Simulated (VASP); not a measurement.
# MgRh (Pm-3m) in VASP: notebook

The runs below take MgRh through single point, with PBEsol.

Everything below comes from runs of VASP 6.6.1. Logs are shortened: lines on timing, memory, paths and dates and some standing lists are left out, and cuts for length are marked.

### Step 1. The structure

It takes space group Pm-3m (No. 221, cubic). The conventional cell has a = 3.083 Å, b = 3.083 Å, c = 3.083 Å, α = 90.00°, β = 90.00°, γ = 90.00°. Around Mg (site symmetry m-3m) lie 8 Rh at 2.67 Å. Rh (site symmetry m-3m) has 8 Mg at 2.67 Å as nearest neighbours.

### Step 2. Single point, PBEsol

Input file INCAR:

```
PREC = Accurate
ENCUT = 520
EDIFF = 1E-6
ISMEAR = -1
SIGMA = 0.05
LREAL = False
LASPH = True
NELM = 80
ALGO = Normal
ISIF = 2
LWAVE = False
LCHARG = True
GGA = PS
LELF = True
LVHAR = True
NBANDS = 16
```

Input file KPOINTS:

```
Automatic mesh
0
Gamma
  10 10 10
```

Input file POSCAR:

```
MgRh
1.0
    3.0832732186      0.0000000000      0.0000000000
    0.0000000000      3.0832732186      0.0000000000
    0.0000000000      0.0000000000      3.0832732186
Mg Rh
1 1
Direct
    0.0000000000      0.0000000000      0.0000000000
    0.5000000000      0.5000000000      0.5000000000
```

Potentials or basis: VASP PAW PBE potentials, release 64 (Mg, Rh_pv).

Started as:

```bash
> cat potpaw_PBE.64/Mg/POTCAR potpaw_PBE.64/Rh_pv/POTCAR > POTCAR
> mpirun -np 1 vasp_std > vasp.out
```

OUTCAR:

```text
PREC = Accurate
   ENCUT = 520
   EDIFF = 1E-6
   ISMEAR = -1
   LREAL = False
   LASPH = True
   NELM = 80
   ISIF = 2
   GGA = PS

 ion  position               nearest neighbor table
   1  0.000  0.000  0.000-   2 2.67   2 2.67   2 2.67   2 2.67   2 2.67   2 2.67   2 2.67   2 2.67

   2  0.500  0.500  0.500-   1 2.67   1 2.67   1 2.67   1 2.67   1 2.67   1 2.67   1 2.67   1 2.67

  LATTYP: Found a simple cubic cell.
 ALAT       =     3.0832732186

  Lattice vectors:

 A1 = (   3.0832732186,   0.0000000000,   0.0000000000)
 A2 = (   0.0000000000,   3.0832732186,   0.0000000000)
 A3 = (   0.0000000000,   0.0000000000,   3.0832732186)

Analysis of symmetry for initial positions (statically):
=====================================================================
 Subroutine PRICEL returns:
 Original cell was already a primitive cell.

 Routine SETGRP: Setting up the symmetry group for a
 simple cubic supercell.

 Subroutine GETGRP returns: Found 48 space group operations
 (whereof 48 operations were pure point group operations)
 out of a pool of 48 trial point group operations.

The static configuration has the point symmetry O_h .

Analysis of symmetry for dynamics (positions and initial velocities):
=====================================================================
 Subroutine PRICEL returns:
 Original cell was already a primitive cell.

 Routine SETGRP: Setting up the symmetry group for a
 simple cubic supercell.

 Subroutine GETGRP returns: Found 48 space group operations
 (whereof 48 operations were pure point group operations)
 out of a pool of 48 trial point group operations.

The dynamic configuration has the point symmetry O_h .

 Subroutine INISYM returns: Found 48 space group operations
 (whereof 48 operations are pure point group operations),
 and found     1 'primitive' translations

----------------------------------------------------------------------------------------

                                     Primitive cell

  volume of cell :      29.3114

  direct lattice vectors                    reciprocal lattice vectors
     3.083273219  0.000000000  0.000000000     0.324330648  0.000000000  0.000000000
     0.000000000  3.083273219  0.000000000     0.000000000  0.324330648  0.000000000
     0.000000000  0.000000000  3.083273219     0.000000000  0.000000000  0.324330648

  length of vectors
     3.083273219  3.083273219  3.083273219     0.324330648  0.324330648  0.324330648

  position of ions in fractional coordinates (direct lattice)
     0.000000000  0.000000000  0.000000000
     0.500000000  0.500000000  0.500000000

  ion indices of the primitive-cell ions
   primitive index   ion index
                 1           1
                 2           2

----------------------------------------------------------------------------------------

 KPOINTS: Automatic mesh

Automatic generation of k-mesh.
 Grid dimensions read from file:
 generate k-points for:   10   10   10

 Generating k-lattice:

  Cartesian coordinates                     Fractional coordinates (reciprocal lattice)
     0.032433065  0.000000000  0.000000000     0.100000000  0.000000000  0.000000000
     0.000000000  0.032433065  0.000000000     0.000000000  0.100000000  0.000000000
     0.000000000  0.000000000  0.032433065     0.000000000  0.000000000  0.100000000

  Length of vectors
     0.032433065  0.032433065  0.032433065

  Shift w.r.t. Gamma in fractional coordinates (k-lattice)
     0.000000000  0.000000000  0.000000000

 Subroutine IBZKPT returns following result:
 ===========================================

 Found     56 irreducible k-points:

 Following reciprocal coordinates:
            Coordinates               Weight
  0.000000  0.000000  0.000000      1.000000
  0.100000  0.000000  0.000000      6.000000
  0.200000  0.000000  0.000000      6.000000
  0.300000  0.000000  0.000000      6.000000
  0.400000  0.000000  0.000000      6.000000
  0.500000  0.000000  0.000000      3.000000
[... 16 lines left out ...]
  0.200000  0.100000  0.100000     24.000000
  0.300000  0.100000  0.100000     24.000000
 [... further k-points ...]
   k-points           NKPTS =     56   k-points in BZ     NKDIM =     56   number of bands    NBANDS=     16
   number of dos      NEDOS =    301   number of ions     NIONS =      2
   total plane-waves  NPLWV =  13824
   dimension x,y,z NGX =    24 NGY =   24 NGZ =   24
   dimension x,y,z NGXF=    48 NGYF=   48 NGZF=   48
   ions per type =               1   1
   NGX,Y,Z   is equivalent  to a cutoff of  12.94, 12.94, 12.94 a.u.
   NGXF,Y,Z  is equivalent  to a cutoff of  25.88, 25.88, 25.88 a.u.
 SYSTEM =  unknown system
   PREC   = accura    normal or accurate (medium, high low for compatibility)
   ISTART =      0    job   : 0-new  1-cont  2-samecut
   ICHARG =      2    charge: 1-file 2-atom 10-const
   ISPIN  =      1    spin polarized calculation?
   LNONCOLLINEAR =      F non collinear calculations
   LSORBIT =      F    spin-orbit coupling
   LASPH  =      T    aspherical Exc in radial PAW
   ENCUT  =  520.0 eV  38.22 Ry    6.18 a.u.   5.73  5.73  5.73*2*pi/ulx,y,z
   NELM   =     80;   NELMIN=  2; NELMDL= -5     # of ELM steps
   EDIFF  = 0.1E-05   stopping-criterion for ELM
   LREAL  =      F    real-space projection
   EDIFFG = 0.1E-04   stopping-criterion for IOM
   NSW    =      0    number of steps for IOM
   IBRION =     -1    ionic relax: 0-MD 1-quasi-New 2-CG
   NFREE  =      0    steps in history (QN), initial steepest desc. (CG)
   ISIF   =      2    stress and relaxation
   ISYM   =      2    0-nonsym 1-usesym 2-fastsym
   POTIM  = 0.5000    time-step for ionic-motion
   TEBEG  =    0.0;   TEEND  =   0.0 temperature during run
   PSTRESS=    0.0 pullay stress
   NELECT =      17.0000    total number of electrons
   NUPDOWN=      -1.0000    fix difference up-down
   EMIN   =  10.00;   EMAX   =-10.00  energy-range for DOS
   EFERMI =   0.00;   METHOD = LEGACY
   ISMEAR =    -1;   SIGMA  =   0.05  broadening in eV -4-tet -1-fermi 0-gaus
   EFERMI_NEDOS =   21; number of points for ismear=-14 and -15
   IALGO  =     38    algorithm
   IMIX   =      4    mixing-type and parameters
     AMIX     =   0.40;   BMIX     =  1.00
     AMIX_MAG =   1.60;   BMIX_MAG =  1.00
  volume/ion in A,a.u.               =      14.66        98.90
  Fermi-wavevector in a.u.,A,eV,Ry     =   1.365251  2.579950 25.360034  1.863910
  Thomas-Fermi vector in A             =   2.491496
   LORBIT       =      0    0 simple, 1 ext, 2 COOP (PROOUT), +10 PAW based schemes
   GGA     = PS    functional components
   LHFCALC =     F    Hartree Fock is set to
   AEXX    =    0.0000 exact exchange contribution
   IVDW    =     0    specifies the selected vdW correction
   LEPSILON=     F    determine dielectric tensor
   LRPA    =     F    only Hartree local field effects (RPA)
 non-spin polarized calculation
  energy-cutoff  :      520.00
  volume of cell :       29.31
 maximum number of plane-waves:       840
 NGX is ok and might be reduce to    24
   NGX = 11   NGY = 11   NGZ = 11

 number of electron      17.0000010 magnetization

 Free energy of the ion-electron system (eV)
  ---------------------------------------------------
  ext. energy  EPLUGINS =         0.00000000
  ---------------------------------------------------
  free energy    TOTEN  =       -10.63358494 eV

  energy without entropy =      -10.62265375  energy(sigma->0) =      -10.62811935

 E-fermi :   6.7746     XC(G=0): -11.8941

 val. band max:        6.7200963681   @ k =   0.5000   0.2000   0.1000
 cond. band min:       6.7983949778   @ k =   0.4000   0.4000   0.3000
 fundamental gap:      0.0782986097
 Fermi energy:         6.7746323052

 k-point     1 :       0.0000    0.0000    0.0000
  band No.  band energies     occupation
      1     -38.3738      2.00000
      2     -38.3738      2.00000
      3     -38.3738      2.00000
      4      -0.3161      2.00000
      5       3.7818      2.00000
      6       3.7818      2.00000
[... 8 lines left out ...]
     15      23.8175      0.00000
     16      27.2267      0.00000

 k-point     2 :       0.1000    0.0000    0.0000
  band No.  band energies     occupation
      1     -38.3833      2.00000
      2     -38.3731      2.00000
      3     -38.3731      2.00000
      4      -0.1373      2.00000
      5       3.8266      2.00000
      6       3.8654      2.00000
[... 8 lines left out ...]
     15      24.3978      0.00000
     16      26.6994      0.00000

 k-point     3 :       0.2000    0.0000    0.0000
  band No.  band energies     occupation
      1     -38.4080      2.00000
      2     -38.3712      2.00000
      3     -38.3712      2.00000
      4       0.3783      2.00000
      5       3.9474      2.00000
      6       4.0775      2.00000
[... 8 lines left out ...]
     15      25.4325      0.00000
     16      25.4325      0.00000

 k-point     4 :       0.3000    0.0000    0.0000
  band No.  band energies     occupation
      1     -38.4385      2.00000
      2     -38.3689      2.00000
      3     -38.3689      2.00000
      4       1.1607      2.00000
      5       4.1044      2.00000
      6       4.2911      2.00000
[... 8 lines left out ...]
     15      23.9759      0.00000
     16      23.9759      0.00000
[... 324 lines left out ...]
 k-point    22 :       0.1000    0.1000    0.1000
  band No.  band energies     occupation
      1     -38.3824      2.00000
      2     -38.3815      2.00000
      3     -38.3815      2.00000
      4       0.2154      2.00000
      5       3.9781      2.00000
      6       3.9781      2.00000
[... 8 lines left out ...]
     15      25.3568      0.00000
     16      25.6590      0.00000

 k-point    23 :       0.2000    0.1000    0.1000
  band No.  band energies     occupation
      1     -38.4064      2.00000
      2     -38.3800      2.00000
      3     -38.3796      2.00000
      4       0.7195      2.00000
      5       4.0960      2.00000
      6       4.2019      2.00000
[... 8 lines left out ...]
     15      24.3740      0.00000
     16      24.6519      0.00000

 k-point    24 :       0.3000    0.1000    0.1000
  band No.  band energies     occupation
      1     -38.4367      2.00000
      2     -38.3775      2.00000
      3     -38.3772      2.00000
      4       1.4808      2.00000
      5       4.2548      2.00000
      6       4.3669      2.00000
[... 8 lines left out ...]
     15      22.6860      0.00000
     16      23.8153      0.00000

 [... further k-points ...]
[... 5 lines left out ...]
  --------------------------------------------------------------------------------------
  -------------------------------------------------------------------------------------
  Total        0.0211515      0.0211515      0.0211515      0.0000000      0.0000000     -0.0000000
  in kB        1.1561548      1.1561548      1.1561548      0.0000000      0.0000000     -0.0000000
  external PRESSURE =       1.1561548 kB  Pullay stress =       0.0000000 kB

 VOLUME and BASIS-vectors are now :
 -----------------------------------------------------------------------------
  energy-cutoff  :      520.00
  volume of cell :       29.31
      direct lattice vectors                 reciprocal lattice vectors
     3.083273219  0.000000000  0.000000000     0.324330648  0.000000000  0.000000000
     0.000000000  3.083273219  0.000000000     0.000000000  0.324330648  0.000000000
     0.000000000  0.000000000  3.083273219     0.000000000  0.000000000  0.324330648

 POSITION                                       TOTAL-FORCE (eV/Angst)
 -----------------------------------------------------------------------------------
      0.00000      0.00000      0.00000         0.000000      0.000000      0.000000
      1.54164      1.54164      1.54164         0.000000      0.000000      0.000000
 -----------------------------------------------------------------------------------
    total drift:                                0.000000     -0.000000     -0.000000

  FREE ENERGIE OF THE ION-ELECTRON SYSTEM (eV)
  ---------------------------------------------------
  free  energy   TOTEN  =       -10.6335849397 eV

  energy  without entropy=      -10.6226537530  energy(sigma->0) =      -10.62811935
```

It took 10 s on 1 thread of Intel Xeon Platinum 8488C (Sapphire Rapids), shared host; peak memory 0.16 GiB.

Results:

```yaml
Free_energy: -10.6336 eV
Pressure: 0.1 GPa
Band_gap_on_the_k_mesh: none (metal or under the smearing width)
```

Caveat: the PAW data sets were made with another functional, which shifts forces and pressure a little.

### Step 3. Single point, PBEsol

Input file INCAR:

```
SYSTEM = MgRh
PREC     = Accurate       ! precision mode
ENCUT    = 520            ! plane-wave cutoff, eV
EDIFF    = 1E-6           ! SCF threshold, eV
ISMEAR   = -1             ! smearing method
SIGMA    = 0.05           ! smearing width, eV
LREAL    = .False.        ! projectors in reciprocal space
LASPH    = .True.         ! aspherical terms in the spheres
NELM     = 100            ! most SCF steps
ALGO     = Normal         ! electronic algorithm
ISIF     = 2              ! what is computed and relaxed
LWAVE    = .False.        ! write WAVECAR
LCHARG   = .False.        ! write CHGCAR
GGA      = PS             ! functional
NBANDS   = 16             ! bands
```

Input file KPOINTS:

```
Automatic mesh
0
Gamma
  10 10 10
  0 0 0
```

POSCAR is that of step 2.

Potentials or basis: VASP PAW PBE potentials, release 64 (Mg, Rh_pv).

Started as:

```bash
> cat potpaw_PBE.64/Mg/POTCAR potpaw_PBE.64/Rh_pv/POTCAR > POTCAR
> mpirun -np 1 vasp_std > vasp.out
```

It took 12 s on 1 thread of Intel Xeon Platinum 8488C (Sapphire Rapids), shared host; peak memory 0.15 GiB.

Results (log left out):

| Quantity | Value |
| --- | --- |
| Free energy | -10.6336 eV |
| Pressure | 0.1 GPa |
| Band gap on the k mesh | none (metal or under the smearing width) |

Levels at points of the mesh, in eV from the Fermi level:
| k point | band 5 | band 6 | band 7 | band 8 | band 9 | band 10 | band 11 | band 12 | band 13 | band 14 |
| --- | --- | --- | --- | --- | --- | --- | --- | --- | --- | --- |
| (0.00, 0.00, 0.00) | -2.99 | -2.99 | -0.20 | -0.20 | -0.20 | 8.39 | 8.39 | 8.39 | 11.55 | 11.55 |
| (0.50, 0.00, 0.00) | -2.62 | -2.48 | -1.27 | -1.27 | -0.06 | 1.73 | 9.26 | 11.81 | 11.81 | 15.31 |
| (0.50, 0.50, 0.00) | -2.61 | -1.11 | -1.11 | 0.68 | 0.68 | 0.68 | 4.62 | 7.51 | 14.65 | 15.29 |
| (0.50, 0.50, 0.50) | -3.18 | -3.18 | 0.75 | 0.75 | 4.58 | 4.58 | 4.58 | 7.63 | 9.29 | 9.29 |

Caveat: the PAW data sets were made with another functional, which shifts forces and pressure a little.
